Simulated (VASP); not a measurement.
# Al3Ag (Pm-3m) in VASP: notebook

Runs on Al3Ag. Level: PBEsol. Tasks: single point.

Program: VASP 6.6.1. These are calculated values, not measurements. Logs are shortened: lines on timing, memory, paths and dates and some standing lists are left out, and cuts for length are marked.

## Step 1: The cell of the first run

It takes space group Pm-3m (No. 221, cubic). Conventional cell: a = 4.117 Å, b = 4.117 Å, c = 4.117 Å, α = 90.00°, β = 90.00°, γ = 90.00°. Within 3.8 Å of Al (site symmetry 4/mmm) lie 8 Al at 2.91 Å and 4 Ag at 2.91 Å. Within 3.8 Å of Ag (site symmetry m-3m) lie 12 Al at 2.91 Å.

## Step 2: Single point, PBEsol

Contents of INCAR:

```
SYSTEM = Al3Ag
ALGO = Normal
EDIFF = 1E-6
ENCUT = 500
GGA = PS
GGA_COMPAT = .FALSE.
ISIF = 2
ISMEAR = 0
LASPH = .TRUE.
LCHARG = .FALSE.
LREAL = .FALSE.
LWAVE = .FALSE.
NBANDS = 18
NELM = 120
PREC = Accurate
SIGMA = 0.15
```

Contents of KPOINTS:

```
k-points
0
G
  6 6 6
  0 0 0
```

Contents of POSCAR:

```
Al3Ag
1.0
    4.1174753200      0.0000000000      0.0000000000
    0.0000000000      4.1174753200      0.0000000000
    0.0000000000      0.0000000000      4.1174753200
Al Ag
3 1
Direct
    0.0000000000      0.5000000000      0.5000000000
    0.5000000000      0.0000000000      0.5000000000
    0.5000000000      0.5000000000      0.0000000000
    0.0000000000      0.0000000000      0.0000000000
```

Potentials or basis: VASP PAW PBE potentials, release 64 (Al, Ag).

On the command line:

```
$ cat potpaw_PBE.64/Al/POTCAR potpaw_PBE.64/Ag/POTCAR > POTCAR
$ mpirun -np 1 vasp_std > vasp.out
```

OUTCAR:

```text
SYSTEM = Al3Ag
   EDIFF = 1E-6
   ENCUT = 500
   GGA = PS
   ISIF = 2
   ISMEAR = 0
   LASPH = .TRUE.
   LREAL = .FALSE.
   NELM = 120
   PREC = Accurate

 ion  position               nearest neighbor table
   1  0.000  0.500  0.500-   2 2.91   3 2.91   4 2.91   3 2.91   4 2.91   2 2.91   4 2.91   4 2.91
                             2 2.91   3 2.91   3 2.91   2 2.91
   2  0.500  0.000  0.500-   1 2.91   3 2.91   4 2.91   3 2.91   4 2.91   1 2.91   3 2.91   3 2.91
                             1 2.91   4 2.91   4 2.91   1 2.91
   3  0.500  0.500  0.000-   1 2.91   2 2.91   4 2.91   1 2.91   2 2.91   2 2.91   4 2.91   2 2.91
                             1 2.91   4 2.91   1 2.91   4 2.91
   4  0.000  0.000  0.000-   1 2.91   2 2.91   3 2.91   1 2.91   2 2.91   1 2.91   3 2.91   1 2.91
                             2 2.91   3 2.91   2 2.91   3 2.91

  LATTYP: Found a simple cubic cell.
 ALAT       =     4.1174753200

  Lattice vectors:

 A1 = (   4.1174753200,   0.0000000000,   0.0000000000)
 A2 = (   0.0000000000,   4.1174753200,   0.0000000000)
 A3 = (   0.0000000000,   0.0000000000,   4.1174753200)

Analysis of symmetry for initial positions (statically):
=====================================================================
 Subroutine PRICEL returns:
 Original cell was already a primitive cell.

 Routine SETGRP: Setting up the symmetry group for a
 simple cubic supercell.

 Subroutine GETGRP returns: Found 48 space group operations
 (whereof 48 operations were pure point group operations)
 out of a pool of 48 trial point group operations.

The static configuration has the point symmetry O_h .

Analysis of symmetry for dynamics (positions and initial velocities):
=====================================================================
 Subroutine PRICEL returns:
 Original cell was already a primitive cell.

 Routine SETGRP: Setting up the symmetry group for a
 simple cubic supercell.

 Subroutine GETGRP returns: Found 48 space group operations
 (whereof 48 operations were pure point group operations)
 out of a pool of 48 trial point group operations.

The dynamic configuration has the point symmetry O_h .

 Subroutine INISYM returns: Found 48 space group operations
 (whereof 48 operations are pure point group operations),
 and found     1 'primitive' translations

----------------------------------------------------------------------------------------

                                     Primitive cell

  volume of cell :      69.8060

  direct lattice vectors                    reciprocal lattice vectors
     4.117475320  0.000000000  0.000000000     0.242867272  0.000000000  0.000000000
     0.000000000  4.117475320  0.000000000     0.000000000  0.242867272  0.000000000
     0.000000000  0.000000000  4.117475320     0.000000000  0.000000000  0.242867272

  length of vectors
     4.117475320  4.117475320  4.117475320     0.242867272  0.242867272  0.242867272

  position of ions in fractional coordinates (direct lattice)
     0.000000000  0.500000000  0.500000000
     0.500000000  0.000000000  0.500000000
     0.500000000  0.500000000  0.000000000
     0.000000000  0.000000000  0.000000000

  ion indices of the primitive-cell ions
   primitive index   ion index
                 1           1
                 2           2
                 3           3
                 4           4

----------------------------------------------------------------------------------------

 KPOINTS: k-points

Automatic generation of k-mesh.
 Grid dimensions read from file:
 generate k-points for:    6    6    6

 Generating k-lattice:

  Cartesian coordinates                     Fractional coordinates (reciprocal lattice)
     0.040477879  0.000000000  0.000000000     0.166666667  0.000000000  0.000000000
     0.000000000  0.040477879  0.000000000     0.000000000  0.166666667  0.000000000
     0.000000000  0.000000000  0.040477879     0.000000000  0.000000000  0.166666667

  Length of vectors
     0.040477879  0.040477879  0.040477879

  Shift w.r.t. Gamma in fractional coordinates (k-lattice)
     0.000000000  0.000000000  0.000000000

 Subroutine IBZKPT returns following result:
 ===========================================

 Found     20 irreducible k-points:

 Following reciprocal coordinates:
            Coordinates               Weight
  0.000000  0.000000  0.000000      1.000000
  0.166667  0.000000  0.000000      6.000000
  0.333333  0.000000  0.000000      6.000000
  0.500000  0.000000  0.000000      3.000000
  0.166667  0.166667  0.000000     12.000000
  0.333333  0.166667  0.000000     24.000000
[... 12 lines left out ...]
  0.500000  0.500000  0.333333      6.000000
  0.500000  0.500000  0.500000      1.000000
   k-points           NKPTS =     20   k-points in BZ     NKDIM =     20   number of bands    NBANDS=     18
   number of dos      NEDOS =    301   number of ions     NIONS =      4
   total plane-waves  NPLWV =  27000
   dimension x,y,z NGX =    30 NGY =   30 NGZ =   30
   dimension x,y,z NGXF=    60 NGYF=   60 NGZF=   60
   ions per type =               3   1
   NGX,Y,Z   is equivalent  to a cutoff of  12.11, 12.11, 12.11 a.u.
   NGXF,Y,Z  is equivalent  to a cutoff of  24.23, 24.23, 24.23 a.u.
 SYSTEM =  Al3Ag
   PREC   = accura    normal or accurate (medium, high low for compatibility)
   ISTART =      0    job   : 0-new  1-cont  2-samecut
   ICHARG =      2    charge: 1-file 2-atom 10-const
   ISPIN  =      1    spin polarized calculation?
   LNONCOLLINEAR =      F non collinear calculations
   LSORBIT =      F    spin-orbit coupling
   LASPH  =      T    aspherical Exc in radial PAW
   ENCUT  =  500.0 eV  36.75 Ry    6.06 a.u.   7.51  7.51  7.51*2*pi/ulx,y,z
   NELM   =    120;   NELMIN=  2; NELMDL= -5     # of ELM steps
   EDIFF  = 0.1E-05   stopping-criterion for ELM
   LREAL  =      F    real-space projection
[... 7 lines left out ...]
   TEBEG  =    0.0;   TEEND  =   0.0 temperature during run
   PSTRESS=    0.0 pullay stress
   NELECT =      20.0000    total number of electrons
   NUPDOWN=      -1.0000    fix difference up-down
   EMIN   =  10.00;   EMAX   =-10.00  energy-range for DOS
   EFERMI =   0.00;   METHOD = LEGACY
   ISMEAR =     0;   SIGMA  =   0.15  broadening in eV -4-tet -1-fermi 0-gaus
   EFERMI_NEDOS =   21; number of points for ismear=-14 and -15
   IALGO  =     38    algorithm
   IMIX   =      4    mixing-type and parameters
     AMIX     =   0.40;   BMIX     =  1.00
     AMIX_MAG =   1.60;   BMIX_MAG =  1.00
  volume/ion in A,a.u.               =      17.45       117.77
  Fermi-wavevector in a.u.,A,eV,Ry     =   1.079246  2.039479 15.847687  1.164772
  Thomas-Fermi vector in A             =   2.215206
   LORBIT       =      0    0 simple, 1 ext, 2 COOP (PROOUT), +10 PAW based schemes
   GGA     = PS    functional components
   LHFCALC =     F    Hartree Fock is set to
   AEXX    =    0.0000 exact exchange contribution
   IVDW    =     0    specifies the selected vdW correction
   LEPSILON=     F    determine dielectric tensor
   LRPA    =     F    only Hartree local field effects (RPA)
 non-spin polarized calculation
 Gauss-broadening in eV      SIGMA  =   0.15
  energy-cutoff  :      500.00
  volume of cell :       69.81
 maximum number of plane-waves:      1800
   NGX = 15   NGY = 15   NGZ = 15

 number of electron      20.0000010 magnetization

 Free energy of the ion-electron system (eV)
  ---------------------------------------------------
  ext. energy  EPLUGINS =         0.00000000
  ---------------------------------------------------
  free energy    TOTEN  =       -15.38521735 eV

  energy without entropy =      -15.36462334  energy(sigma->0) =      -15.37492035

 E-fermi :   7.9531     XC(G=0): -10.6132

 val. band max:        7.8996071067   @ k =   0.3333   0.1667   0.0000
 cond. band min:       7.9558655668   @ k =   0.1667   0.0000   0.0000
 fundamental gap:      0.0562584602
 Fermi energy:         7.9530761948

 k-point     1 :       0.0000    0.0000    0.0000
  band No.  band energies     occupation
      1      -2.5665      2.00000
      2       1.8451      2.00000
      3       1.8451      2.00000
      4       2.5158      2.00000
      5       2.5158      2.00000
      6       2.5158      2.00000
[... 10 lines left out ...]
     17      14.7793      0.00000
     18      14.7797      0.00000

 k-point     2 :       0.1667    0.0000    0.0000
  band No.  band energies     occupation
      1      -2.3185      2.00000
      2       1.7706      2.00000
      3       1.8889      2.00000
      4       2.4159      2.00000
      5       2.4159      2.00000
      6       2.5239      2.00000
[... 10 lines left out ...]
     17      14.1302      0.00000
     18      14.1302      0.00000

 k-point     3 :       0.3333    0.0000    0.0000
  band No.  band energies     occupation
      1      -1.5883      2.00000
      2       1.0094      2.00000
      3       1.9795      2.00000
      4       2.2447      2.00000
      5       2.2447      2.00000
      6       2.5402      2.00000
[... 10 lines left out ...]
     17      14.8618      0.00000
     18      14.8913      0.00000

 k-point     4 :       0.5000    0.0000    0.0000
  band No.  band energies     occupation
      1      -0.5743      2.00000
      2      -0.2360      2.00000
      3       2.0264      2.00000
      4       2.1695      2.00000
      5       2.1695      2.00000
      6       2.5484      2.00000
[... 291 lines left out ...]
      4       2.3661      2.00000
      5       2.4449      2.00000
      6       2.9977      2.00000
[... 10 lines left out ...]
     17      17.1101      0.00000
     18      17.1151      0.00000

 k-point    19 :       0.5000    0.5000    0.3333
  band No.  band energies     occupation
      1       1.0052      2.00000
      2       1.3739      2.00000
      3       1.3739      2.00000
      4       2.4440      2.00000
      5       2.7774      2.00000
      6       3.5053      2.00000
[... 10 lines left out ...]
     17      17.6496      0.00000
     18      18.5196      0.00000

 k-point    20 :       0.5000    0.5000    0.5000
  band No.  band energies     occupation
      1       1.3060      2.00000
      2       1.3060      2.00000
      3       1.3060      2.00000
      4       2.7803      2.00000
      5       2.7803      2.00000
      6       3.3484      2.00000
[... 10 lines left out ...]
     17      18.5129      0.00000
     18      18.5130      0.00000

------------------------ aborting loop because EDIFF is reached ----------------------------------------

  FORCE on cell =-STRESS in cart. coord.  units (eV):
  Direction    XX          YY          ZZ          XY          YZ          ZX
  --------------------------------------------------------------------------------------
  -------------------------------------------------------------------------------------
  Total       -2.1886878     -2.1886878     -2.1886878     -0.0000000      0.0000000      0.0000000
  in kB      -50.2344185    -50.2344185    -50.2344185     -0.0000000      0.0000000      0.0000000
  external PRESSURE =     -50.2344185 kB  Pullay stress =       0.0000000 kB

 VOLUME and BASIS-vectors are now :
 -----------------------------------------------------------------------------
  energy-cutoff  :      500.00
  volume of cell :       69.81
      direct lattice vectors                 reciprocal lattice vectors
     4.117475320  0.000000000  0.000000000     0.242867272  0.000000000  0.000000000
     0.000000000  4.117475320  0.000000000     0.000000000  0.242867272  0.000000000
     0.000000000  0.000000000  4.117475320     0.000000000  0.000000000  0.242867272

 POSITION                                       TOTAL-FORCE (eV/Angst)
 -----------------------------------------------------------------------------------
      0.00000      2.05874      2.05874         0.000000      0.000000      0.000000
      2.05874      0.00000      2.05874         0.000000      0.000000      0.000000
      2.05874      2.05874      0.00000         0.000000      0.000000      0.000000
      0.00000      0.00000      0.00000         0.000000      0.000000      0.000000
 -----------------------------------------------------------------------------------
    total drift:                                0.000000     -0.000000      0.000000

  FREE ENERGIE OF THE ION-ELECTRON SYSTEM (eV)
  ---------------------------------------------------
  free  energy   TOTEN  =       -15.3852173526 eV

  energy  without entropy=      -15.3646233432  energy(sigma->0) =      -15.37492035
```

Run time: 8.6 s. Hardware: 1 thread of Intel Xeon 6975P-C (Granite Rapids), shared host; peak memory 0.17 GiB.

What came out:

```
Free energy            : -15.3852 eV
Pressure               : -5.0 GPa
Band gap on the k mesh : zero (bands 10 and 11 overlap by 4.44 eV)
```

Caveat: the cell stands under tension; the PAW data sets were made with another functional, which shifts forces and pressure a little.

## Step 3: Single point, PBEsol

This run uses another cell than the first one, of 17.90 Å³/atom.

Contents of INCAR:

```
PREC     = Accurate       # precision mode
ENCUT    = 500            # plane-wave cutoff, eV
EDIFF    = 1E-6           # SCF threshold, eV
ISMEAR   = 0              # smearing method
SIGMA    = 0.15           # smearing width, eV
LREAL    = F              # projectors in reciprocal space
LASPH    = T              # aspherical terms in the spheres
NELM     = 120            # most SCF steps
ALGO     = Normal         # electronic algorithm
ISIF     = 2              # what is computed and relaxed
LWAVE    = F              # write WAVECAR
LCHARG   = F              # write CHGCAR
GGA      = PS             # functional
NBANDS   = 18             # bands
GGA_COMPAT= F
```

Contents of KPOINTS:

```
regular mesh
0
Gamma
  6 6 6
```

Contents of POSCAR:

```
Al3Ag
1.0
    4.1528201845      0.0000000000      0.0000000000
    0.0000000000      4.1528201845      0.0000000000
    0.0000000000      0.0000000000      4.1528201845
Al Ag
3 1
Direct
    0.0000000000      0.5000000000      0.5000000000
    0.5000000000      0.0000000000      0.5000000000
    0.5000000000      0.5000000000      0.0000000000
    0.0000000000      0.0000000000      0.0000000000
```

Potentials or basis: VASP PAW PBE potentials, release 64 (Al, Ag).

On the command line:

```
$ cat potpaw_PBE.64/Al/POTCAR potpaw_PBE.64/Ag/POTCAR > POTCAR
$ mpirun -np 1 vasp_std > vasp.out
```

Wall time 10 s (1 thread of Intel Xeon 6975P-C (Granite Rapids), shared host); peak memory 0.17 GiB.

The run converged. Its results:

```yaml
Free_energy: -15.3199 eV
Pressure: -6.5 GPa
Band_gap_on_the_k_mesh: zero (bands 10 and 11 overlap by 4.38 eV)
```

Levels at points of the mesh, in eV from the Fermi level:
```
           k point  band 6  band 7  band 8  band 9  band 10  band 11  band 12  band 13  band 14  band 15
(0.00, 0.00, 0.00)   -5.33   -2.29   -2.29   -2.29    -0.24     0.04     0.04     4.99     4.99     4.99
(0.50, 0.00, 0.00)   -5.29   -4.97    0.21    0.21     0.27     0.27     0.45     0.82     2.46     2.63
(0.50, 0.50, 0.00)   -5.56   -5.08   -4.23   -4.06     1.02     2.79     2.79     2.88     2.88     2.91
(0.50, 0.50, 0.50)   -4.49   -3.61   -3.61   -3.61    -2.43    -2.43    -2.43    -1.97    10.28    10.28
```

Caveat: the cell stands under tension; the PAW data sets were made with another functional, which shifts forces and pressure a little.

## Step 4: Single point, PBEsol

This run uses another cell than the first one, of 18.36 Å³/atom.

Contents of INCAR:

```
ALGO     = Normal         # electronic algorithm
EDIFF    = 1E-6           # SCF threshold, eV
ENCUT    = 500            # plane-wave cutoff, eV
GGA      = PS             # functional
GGA_COMPAT= False        
ISIF     = 2              # what is computed and relaxed
ISMEAR   = 0              # smearing method
LASPH    = True           # aspherical terms in the spheres
LCHARG   = False          # write CHGCAR
LREAL    = False          # projectors in reciprocal space
LWAVE    = False          # write WAVECAR
NBANDS   = 18             # bands
NELM     = 120            # most SCF steps
PREC     = Accurate       # precision mode
SIGMA    = 0.15           # smearing width, eV
```

Contents of KPOINTS:

```
k-points
0
Gamma
  6 6 6
```

Contents of POSCAR:

```
Al3Ag
1.0
    4.1875734336      0.0000000000      0.0000000000
    0.0000000000      4.1875734336      0.0000000000
    0.0000000000      0.0000000000      4.1875734336
Al Ag
3 1
Direct
    0.0000000000      0.5000000000      0.5000000000
    0.5000000000      0.0000000000      0.5000000000
    0.5000000000      0.5000000000      0.0000000000
    0.0000000000      0.0000000000      0.0000000000
```

On the command line:

```
$ cat potpaw_PBE.64/Al/POTCAR potpaw_PBE.64/Ag/POTCAR > POTCAR
$ mpirun -np 1 vasp_std > vasp.out
```

Run time: 8.2 s. Hardware: 1 thread of Intel Xeon 6975P-C (Granite Rapids), shared host; peak memory 0.18 GiB.

Results (log left out):

```
Free energy            : -15.2393 eV
Pressure               : -7.8 GPa
Band gap on the k mesh : zero (bands 10 and 11 overlap by 4.33 eV)
```

Levels at points of the mesh, in eV from the Fermi level:
```csv
k point,band 6,band 7,band 8,band 9,band 10,band 11,band 12,band 13,band 14,band 15
"(0.00, 0.00, 0.00)",-5.21,-2.21,-2.21,-2.21,-0.19,-0.03,-0.03,4.92,4.92,4.92
"(0.50, 0.00, 0.00)",-5.18,-4.87,0.26,0.26,0.28,0.28,0.35,0.88,2.44,2.52
"(0.50, 0.50, 0.00)",-5.43,-4.98,-4.14,-3.99,1.05,2.75,2.75,2.81,2.84,2.84
"(0.50, 0.50, 0.50)",-4.37,-3.50,-3.50,-3.50,-2.43,-2.43,-2.43,-1.90,10.08,10.08
```

Caveat: the cell stands under tension; the PAW data sets were made with another functional, which shifts forces and pressure a little.

## Step 5: Summary

| cell | gap on the mesh (eV) | pressure (GPa) |
| --- | --- | --- |
| a = 4.117 Å, 4 atoms | none | -5.0 |
| a = 4.153 Å, 4 atoms | none | -6.5 |
| a = 4.188 Å, 4 atoms | none | -7.8 |

Alike in all rows: task single point; level PBEsol; potentials or basis VASP PAW PBE potentials, release 64 (Al, Ag); no spin polarisation; k mesh 6 × 6 × 6; cutoff (eV) 500; smearing gaussian 0.15 eV.

Caveats: the cell stands under tension; the PAW data sets were made with another functional, which shifts forces and pressure a little.

Total energies depend on the potentials used, so only differences within one code and one set of settings carry meaning.
